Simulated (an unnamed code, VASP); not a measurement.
## C (amorphous carbon): VASP beside the unnamed code

Wanted: the spread between two codes on one cell, functional and k mesh. The cell is taken from a series of runs on this material, whose earlier steps may have relaxed, scaled, displaced or heated it; both programs get it as it stands.

Main program and level: unnamed code; plane waves, with VASP 6.6.1 beside it; PBE.

**1. Starting point**

The cell holds 160 atoms: 160 C. Cell: a = 12.341 Å, b = 12.341 Å, c = 12.341 Å, α = 90.0°, β = 90.0°, γ = 90.0°. As first built, before any earlier steps moved the atoms or strained the cell (in the runner's words): 160 atoms (160 C) placed at random at 1.7 g/cm^3, melted at 6000 K for 10 ps at fixed volume with the LCBOP (Los and Fasolino, Phys. Rev. B 68, 024107 (2003)). Quenched from 4800 K to 100 K at 500 K/ps and fixed volume, held 5 ps.

**2. VASP: single point, PBE**

A single point takes one fixed geometry, so differences don't come from the geometry; what else differs is listed under the comparison.

Lines of VASP's logs that name or quote its potential files are left out.

Contents of INCAR:

```
SYSTEM = C
PREC = Accurate
ENCUT = 600
EDIFF = 1E-06
NELM = 120
ISMEAR = 0
SIGMA = 0.05
LREAL = Auto
ALGO = Normal
GGA = PE
NBANDS = 432
LORBIT = 11
LWAVE = .FALSE.
LCHARG = .FALSE.
ISIF = 2
LASPH = .TRUE.
GGA_COMPAT = .FALSE.
EFERMI = MIDGAP
```

Contents of POSCAR:

```
C
1.0
   12.3406000000      0.0000000000      0.0000000000
    0.0000000000     12.3406000000      0.0000000000
    0.0000000000      0.0000000000     12.3406000000
C
160
Direct
    0.2561200000      0.7655200000      0.6720700000
    0.7333400000      0.8819000000      0.0319600000
    0.7306100000      0.9330000000      0.7327300000
    0.6361400000      0.9854300000      0.6991800000
    0.8923100000      0.0454600000      0.4743500000
    0.1770300000      0.2012300000      0.2750400000
    0.4543400000      0.3680100000      0.7290300000
    0.8430200000      0.1896500000      0.0073000000
    0.3991600000      0.5223700000      0.9928600000
    0.5028100000      0.6022300000      0.7960000000
    0.6121300000      0.1663600000      0.6457000000
    0.7797700000      0.1780700000      0.1049100000
    0.7342000000      0.8414300000      0.9225800000
    0.1751300000      0.7888100000      0.3405500000
    0.5564800000      0.2596500000      0.4803300000
    0.0500600000      0.7435700000      0.6391200000
    0.9744500000      0.2361000000      0.8844800000
    0.7354400000      0.7970400000      0.1047600000
    0.8897900000      0.7207700000      0.2666700000
    0.3783300000      0.6127400000      0.6010500000
    0.3647800000      0.4041100000      0.0089900000
    0.4209500000      0.9868200000      0.4122800000
    0.4064900000      0.4052600000      0.4475000000
    0.2850100000      0.2136900000      0.2434700000
    0.4205900000      0.6925800000      0.7720600000
    0.7531100000      0.5846300000      0.2108300000
    0.3299500000      0.4298000000      0.5271000000
    0.0984600000      0.2393500000      0.5876400000
    0.0940300000      0.8381300000      0.9430700000
    0.5760300000      0.1460300000      0.7612300000
[... 124 atom lines left out ...]
    0.3698100000      0.7153700000      0.2853600000
    0.3384900000      0.2082900000      0.7686300000
    0.2946700000      0.3323200000      0.6047200000
    0.1061000000      0.2718500000      0.2113700000
    0.3647600000      0.2947800000      0.6891100000
    0.6872000000      0.8982300000      0.4719500000
```

Contents of KPOINTS:

```
Automatic mesh
0
Gamma
1 1 1
0 0 0
```

The projector-augmented-wave data sets are C (PBE family, release 64).

Launch:

```sh
> export OMP_NUM_THREADS=3
> mpirun -np 1 vasp_gam
```

Numbers of over 12 decimals in the logs are rounded to 6 here.

Output:

```text
[banner, memory and clock lines left out]
running    1 mpi-ranks, on    1 nodes
[...]
Offloading initialized ...    1 GPUs detected
[...]
LDA part: xc-table for (Slater+PW92), standard interpolation
 POSCAR, INCAR and KPOINTS ok, starting setup
[...]
entering main loop
       N       E                     dE             d eps       ncg     rms          rms(c)
DAV:   1     0.509033085566E+04    0.50903E+04   -0.38314E+05   864   0.159E+03
DAV:   2    -0.869742312043E+03   -0.59601E+04   -0.56224E+04  1096   0.344E+02
DAV:   3    -0.140450024161E+04   -0.53476E+03   -0.51884E+03  1040   0.103E+02
DAV:   4    -0.142355886518E+04   -0.19059E+02   -0.18881E+02  1080   0.205E+01
[...]
DAV:  20    -0.134213513950E+04    0.23749E-04   -0.15124E-05   960   0.676E-03    0.569E-03
DAV:  21    -0.134213513696E+04    0.25354E-05   -0.25848E-06   760   0.312E-03    0.377E-03
DAV:  22    -0.134213513644E+04    0.51746E-06   -0.13471E-06   632   0.228E-03
   1 F= -.13421351E+04 E0= -.13421343E+04  d E =-.169868E-02
```

From OUTCAR (step 2):

```text
  FREE ENERGIE OF THE ION-ELECTRON SYSTEM (eV)
  ---------------------------------------------------
  free  energy   TOTEN  =     -1342.1351364429 eV

  energy  without entropy=    -1342.1334377585  energy(sigma->0) =    -1342.13428710
```

The run ends at a pressure of -8.71 GPa, with forces up to 0.11 eV/Å.

**3. The unnamed code: single point, PBE**

The unnamed code runs on its default PAW (the set named soft_2) files.

The same cell, functional, mesh and smearing now go to the unnamed code, which takes its cutoff from its data sets.

Contents of input.yaml:

```yaml
crystal:
  lattice:
    - [12.3406, 0.0, 0.0]
    - [0.0, 12.3406, 0.0]
    - [0.0, 0.0, 12.3406]
  atoms:
    - { symbol: C, position: [0.25612, 0.76552, 0.67207] }
    - { symbol: C, position: [0.73334, 0.8819, 0.03196] }
    - { symbol: C, position: [0.73061, 0.933, 0.73273] }
    - { symbol: C, position: [0.63614, 0.98543, 0.69918] }
    - { symbol: C, position: [0.89231, 0.04546, 0.47435] }
    - { symbol: C, position: [0.17703, 0.20123, 0.27504] }
    - { symbol: C, position: [0.45434, 0.36801, 0.72903] }
    - { symbol: C, position: [0.84302, 0.18965, 0.0073] }
    - { symbol: C, position: [0.39916, 0.52237, 0.99286] }
    - { symbol: C, position: [0.50281, 0.60223, 0.796] }
    - { symbol: C, position: [0.61213, 0.16636, 0.6457] }
    - { symbol: C, position: [0.77977, 0.17807, 0.10491] }
    - { symbol: C, position: [0.7342, 0.84143, 0.92258] }
    - { symbol: C, position: [0.17513, 0.78881, 0.34055] }
    - { symbol: C, position: [0.55648, 0.25965, 0.48033] }
    - { symbol: C, position: [0.05006, 0.74357, 0.63912] }
    - { symbol: C, position: [0.97445, 0.2361, 0.88448] }
    - { symbol: C, position: [0.73544, 0.79704, 0.10476] }
    - { symbol: C, position: [0.88979, 0.72077, 0.26667] }
    - { symbol: C, position: [0.37833, 0.61274, 0.60105] }
    - { symbol: C, position: [0.36478, 0.40411, 0.00899] }
    - { symbol: C, position: [0.42095, 0.98682, 0.41228] }
    - { symbol: C, position: [0.40649, 0.40526, 0.4475] }
    - { symbol: C, position: [0.28501, 0.21369, 0.24347] }
    - { symbol: C, position: [0.42059, 0.69258, 0.77206] }
    - { symbol: C, position: [0.75311, 0.58463, 0.21083] }
    - { symbol: C, position: [0.32995, 0.4298, 0.5271] }
    - { symbol: C, position: [0.09846, 0.23935, 0.58764] }
    - { symbol: C, position: [0.09403, 0.83813, 0.94307] }
    - { symbol: C, position: [0.57603, 0.14603, 0.76123] }
[... 124 atom lines left out ...]
    - { symbol: C, position: [0.36981, 0.71537, 0.28536] }
    - { symbol: C, position: [0.33849, 0.20829, 0.76863] }
    - { symbol: C, position: [0.29467, 0.33232, 0.60472] }
    - { symbol: C, position: [0.1061, 0.27185, 0.21137] }
    - { symbol: C, position: [0.36476, 0.29478, 0.68911] }
    - { symbol: C, position: [0.6872, 0.89823, 0.47195] }
kpoints:
  mp_grid: { grid: [1, 1, 1] }
hamiltonian:
  xc: pbe
scf:
  occupations: { method: gaussian, width: 0.05 }
output:
  forces: true
  stress: true
  populations: true
  dos:
    method: { smearing: { sigma: 0.15 } }
    de: 0.1
    projected: { site_lists: { C: [C] } }
  eigenvalues: true
  write_density: true
  write_potential: true
  volumetric_format: npy
```

Launch:

```sh
> dft run input.yaml --threads 4 --pin off --max-ram 8192MiB --backend cpu --events-out ev --progress --plain --runs-dir out
```

Output:

```text
Engine: dft, x86_64-unknown-linux-gnu
Pseudopotentials: kind: paw
Pseudopotential: C, paw, valence charge 4, recommended cutoff 420 eV (normal), C.paw
Functional definition: PBE
  parameter kappa = 0.804
  parameter beta = 0.066725
  exchange = pbe_x(kappa = kappa, mu = beta*pi^2/3)
  correlation = pbe_c(beta = beta)
Crystal: 160 atoms, lattice volume = 1879.355 Å³
Basis set: ecut = 420 eV, 36785 PW (Γ), exchange–correlation on 180×180×180 points (8 copies of the dense FFT grid, shifted against one another)
Bands: 480, of which v1, the nominal top of the filled ones, is band 320 counted from 1 (319 counted from 0)
Symmetry: 1 space group operations
Space group: P1 (ITA 1), of the structure as read, at distance tolerance 1.2e-4 Å
k-points: 1
Non-local potential: C, projectors of the file, l = 0: 2, l = 1: 2, l = 2: 1
PAW form: soft (Blöchl's): semilocal exchange-correlation on the pseudo side does not see the compensation charge
PAW one-centre angular grid: C, 110 points (default); XC on 64 Gauss nodes
Initial density: superposition of atomic densities (neutral atoms: chi_scale 0, normalization atom), corrected by the library's trained network
Initial wavefunctions: pseudopotential atomic-orbital guess
Functional: x = pbe(κ = 0.804, μ = 0.219515), c = pbe(β = 0.066725)
SCF iter   1: F=—  HF=-40017.105297 eV  |F-HF|=—  |Δ(HF+E_count)|=         —  Δρ=1.25e-2  dr2=6.82e0  ethr=1.77e-3  ⟨swp⟩=6.0  Hψ=2122  notcnv=0  defer=111
preconditioner: auto → Resta (q_TF=auto, 2.280 Å⁻¹)  ε∞=3.5  [insulator: Δε(μ)=0.172 eV  Ē_g=13.630 eV  σ=0.050 eV  W_gap=0.99  n_scr=388 (ndim 8)  ℏωp=21.7 eV  f_vac=0.201  D(μ)=2.33/eV (n_scr^D=0)  ε∞_Penn≈3.5  vacuum switching on, ρ_ref=1.3e-2 e/Å³]
SCF iter   2: F=—  HF=-40016.994961 eV  |F-HF|=—  |Δ(HF+E_count)|=   1.10e-1  Δρ=1.41e-2  dr2=1.34e1  ethr=1.07e-3  ⟨swp⟩=3.0  Hψ=774  notcnv=0  defer=152
preconditioner: auto → LDOS  [insulator: Δε(μ)=0.090 eV  Ē_g=13.645 eV  σ=0.050 eV  W_gap=0.80  n_scr=388 (ndim 8)  ℏωp=21.7 eV  f_vac=0.201  D(μ)=20.32/eV (n_scr^D=80)  ε∞_Penn≈3.5  β→1.0]
SCF iter   3: F=—  HF=-40016.176428 eV  |F-HF|=—  |Δ(HF+E_count)|=   8.19e-1  Δρ=3.25e-3  dr2=1.92e-1  ethr=1.07e-3  ⟨swp⟩=2.0  Hψ=369  notcnv=0  defer=152
SCF iter   4: F=—  HF=-40016.194931 eV  |F-HF|=—  |Δ(HF+E_count)|=   1.85e-2  Δρ=1.63e-3  dr2=8.33e-2  ethr=3.01e-5  ⟨swp⟩=2.0  Hψ=601  notcnv=0  defer=152
SCF iter   5: F=—  HF=-40016.188306 eV  |F-HF|=—  |Δ(HF+E_count)|=   6.63e-3  Δρ=8.46e-4  dr2=2.20e-2  ethr=1.30e-5  ⟨swp⟩=2.0  Hψ=605  notcnv=0  defer=152
SCF iter   6: F=—  HF=-40016.185459 eV  |F-HF|=—  |Δ(HF+E_count)|=   2.85e-3  Δρ=2.53e-4  dr2=1.72e-3  ethr=3.44e-6  ⟨swp⟩=2.0  Hψ=611  notcnv=0  defer=152
SCF iter   7: F=—  HF=-40016.185458 eV  |F-HF|=—  |Δ(HF+E_count)|=   7.25e-7  Δρ=1.02e-4  dr2=2.69e-4  ethr=2.69e-7  ⟨swp⟩=2.0  Hψ=614  notcnv=0  defer=152
SCF iter   8: F=—  HF=-40016.185567 eV  |F-HF|=—  |Δ(HF+E_count)|=   1.09e-4  Δρ=3.96e-5  dr2=2.98e-5  ethr=4.20e-8  ⟨swp⟩=2.0  Hψ=841  notcnv=0  defer=152
SCF iter   9: F=—  HF=-40016.189320 eV  |F-HF|=—  |Δ(HF+E_count)|=   3.75e-3  Δρ=1.53e-5  dr2=4.17e-6  ethr=4.66e-9  ⟨swp⟩=2.0  Hψ=581  notcnv=0  defer=152
SCF iter  10: F=—  HF=-40016.189322 eV  |F-HF|=—  |Δ(HF+E_count)|=   1.86e-6  Δρ=6.43e-6  dr2=7.96e-7  ethr=6.51e-10  ⟨swp⟩=2.0  Hψ=609  notcnv=0  defer=152
SCF iter  11: F=—  HF=-40016.189322 eV  |F-HF|=—  |Δ(HF+E_count)|=   2.82e-7  Δρ=2.95e-6  dr2=1.82e-7  ethr=1.24e-10  ⟨swp⟩=2.0  Hψ=617  notcnv=0  defer=152
SCF iter  12: F=-40016.189322 eV  HF=-40016.189322 eV  |F-HF|=6.35e-9  |Δ(HF+E_count)|=   5.69e-8  Δρ=1.07e-6  dr2=1.74e-8  ethr=1.56e-11  ⟨swp⟩=31.0  Hψ=4639  notcnv=0
SCF 1 converged in 12 iterations: F = -40016.189322 eV  dr2 = 1.74e-8
  greatest PAW one-centre occupation: 0.707 electrons in one spin orbital (limit 2), on the C atom at site 105 (counted from 0), in its partial waves of l = 0
[...]
atom 158  C      0.00637037    -0.00178307    -0.00440325
  atom 159  C      0.00115266     0.00173609    -0.00405763
  atom 160  C      0.00014387    -0.00464887     0.00469318
  max |Σ_I F_I| component: 6.53e-5 eV/Å
--- Stress (GPa, compression-positive) ---
       -7.265446       0.534594       1.012001
        0.534593      -8.234649      -1.373929
        1.012001      -1.373929     -10.493559
  P = ⅓ Tr σ = -8.6646 GPa (-86.646 kbar)
--- Band table (eV) ---
  k-point 0: bands = [... 316 lower, 3.7110, 3.7751, 3.8404, 3.9120, 4.1002, 4.1262, 4.2487, 4.2872, ... 156 higher]
--- Löwdin populations: 160 sites ---
  site symbol       q [e]
     0      C      3.9608
     1      C      3.9749
     2      C      3.9720
     3      C      3.9555
     4      C      3.9531
     5      C      3.9300
     6      C      3.9825
     7      C      4.0008
     8      C      3.9054
     9      C      3.9610
    10      C      3.9361
    11      C      3.9507
    12      C      3.9436
    13      C      3.9700
    14      C      3.9703
    15      C      3.9732
    16      C      3.9307
    17      C      3.9381
    18      C      3.9395
    19      C      3.9238
    20      C      3.9526
    21      C      3.9861
    22      C      3.9749
    23      C      3.9401
[...]
152      C      3.9866
   153      C      3.9791
   154      C      3.9405
   155      C      3.9612
   156      C      3.9871
   157      C      3.9649
   158      C      3.9410
   159      C      3.9430
  spilling = 0.009883 (of n_electrons = 640.000000)
```

Elapsed: 15 s, on 4 threads of AMD EPYC 9R45 (Zen 5), shared host; peak memory 2.7 GiB.

In the SCF lines HF is the Harris–Foulkes energy and dr2 the Hartree energy of the density residual, in eV; the loop may stop once dr2 is under the threshold and the program's other checks hold. Hψ counts applications of the Hamiltonian.

**4. Side by side**

Known differences besides the potentials themselves: the cutoff is 420 eV in the unnamed code and 600 eV in VASP (PREC = Accurate, projectors in real space). Total energies have different zeros and are not compared.

Both answers:

```csv
quantity,unnamed code,VASP,difference
pressure (GPa),-8.66,-8.71,+0.04
gap on the k mesh (eV),0.188,0.189,0.000
```

The largest component of a force difference here is 99 meV/Å. A gap on the mesh is an upper bound, since the band edges may lie between its points.

**5. Outcome**

| Quantity | Value |
| --- | --- |
| r.m.s. force difference (single point, PBE) | 18 meV/Å |

In words: The r.m.s. force difference is 18 meV/Å (single point, PBE), beyond the 12 meV/Å picked in this series as the mark of a large difference. What causes the difference of the single point, PBE pair stays open here. How closely two codes agree says nothing of how well the functional describes the real material.

[Lines on the potential files, build, host, timing and source positions are cut from VASP's logs without a mark.]

[Logs are printed without paths, hosts, clocks, repeated set-up lines and the standing remarks that a program may print on its own settings, such as how far it seeks lower states.]

[Hosts, paths, dates, database ids (printed as entryN), source tags and the programs' standing remarks are cut or masked in the printed files.]

[VASP runs that did not converge can be left out without a line of their own.]
